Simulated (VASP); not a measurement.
Set up this calculation in VASP 6.6.1, as the native input.

| Quantity | Value |
| --- | --- |
| Task | band structure |
| Functional | PBE |
| Potentials or basis | VASP PAW PBE potentials, release 64 (Sb, Y_sv) |
| Cutoff | 500 eV |
| k mesh | 8 × 8 × 8 |
| Occupations | fermi-dirac, width 0.05 eV |
| Spin | no spin polarisation |
| Further INCAR settings | ALGO = Normal; EDIFF = 1e-07 |

The system is YSb.

```
Sb Y
1.0
     0.00000    3.09500    3.09500
     3.09500    0.00000    3.09500
     3.09500    3.09500    0.00000
Sb Y
1 1
Cartesian
  0.0000 0.0000 0.0000
  3.0950 3.0950 3.0950
```

The input as run:

POSCAR

```
YSb
1.0
    0.0000000000      3.0950000000      3.0950000000
    3.0950000000      0.0000000000      3.0950000000
    3.0950000000      3.0950000000      0.0000000000
Sb Y
1 1
Direct
    0.0000000000      0.0000000000      0.0000000000
    0.5000000000      0.5000000000      0.5000000000
```

INCAR.step1

```
SYSTEM = YSb
ALGO = Normal ; EDIFF = 1E-7
ENCUT = 500 ; GGA = PE
ISIF = 2 ; ISMEAR = -1
LASPH = .TRUE. ; LCHARG = .TRUE.
LMAXMIX = 4 ; LREAL = .FALSE.
LWAVE = .FALSE. ; NELM = 60
PREC = Accurate ; SIGMA = 0.05
```

KPOINTS.step1

```
k-points
0
G
  8 8 8
  0 0 0
```

INCAR.step2

```
SYSTEM = YSb
ALGO = Normal ; EDIFF = 1E-7
ENCUT = 500 ; GGA = PE
ICHARG = 11 ; ISIF = 2
ISMEAR = 0 ; LASPH = .TRUE.
LCHARG = .FALSE. ; LMAXMIX = 4
LREAL = .FALSE. ; LWAVE = .FALSE.
NELM = 60 ; PREC = Accurate
SIGMA = 0.05
```

KPOINTS.step2

```
path GXWKGLUWLK,UX
15
line-mode
reciprocal
 0.0000000000  0.0000000000  0.0000000000  G
 0.5000000000  0.0000000000  0.5000000000  X

 0.5000000000  0.0000000000  0.5000000000  X
 0.5000000000  0.2500000000  0.7500000000  W

 0.5000000000  0.2500000000  0.7500000000  W
 0.3750000000  0.3750000000  0.7500000000  K

 0.3750000000  0.3750000000  0.7500000000  K
 0.0000000000  0.0000000000  0.0000000000  G

 0.0000000000  0.0000000000  0.0000000000  G
 0.5000000000  0.5000000000  0.5000000000  L

 0.5000000000  0.5000000000  0.5000000000  L
 0.6250000000  0.2500000000  0.6250000000  U

 0.6250000000  0.2500000000  0.6250000000  U
 0.5000000000  0.2500000000  0.7500000000  W

 0.5000000000  0.2500000000  0.7500000000  W
 0.5000000000  0.5000000000  0.5000000000  L

 0.5000000000  0.5000000000  0.5000000000  L
 0.3750000000  0.3750000000  0.7500000000  K

 0.6250000000  0.2500000000  0.6250000000  U
 0.5000000000  0.0000000000  0.5000000000  X
```

Potentials or basis: VASP PAW PBE potentials, release 64 (Sb, Y_sv).

Run with:

```sh
$ cat potpaw_PBE.64/Sb/POTCAR potpaw_PBE.64/Y_sv/POTCAR > POTCAR
$ cp INCAR.step1 INCAR
$ cp KPOINTS.step1 KPOINTS
$ mpirun -np 1 vasp_std > vasp.out
$ cp INCAR.step2 INCAR
$ cp KPOINTS.step2 KPOINTS
$ mpirun -np 1 vasp_std > vasp.out
```

Results of the run:

```json
{
 "Band gap along the path": "none (metal or under the smearing width)"
}
```

Caveat: the log is that of the step along the path at fixed density, whose energy, stress, charges and moments have no meaning; spin-orbit coupling is left out, which moves the levels of the heavy elements.

Run time: 44 s on 1 thread of AMD EPYC 9R45 96-Core Processor (Zen 5) (shared host), peak memory 0.25 GiB.
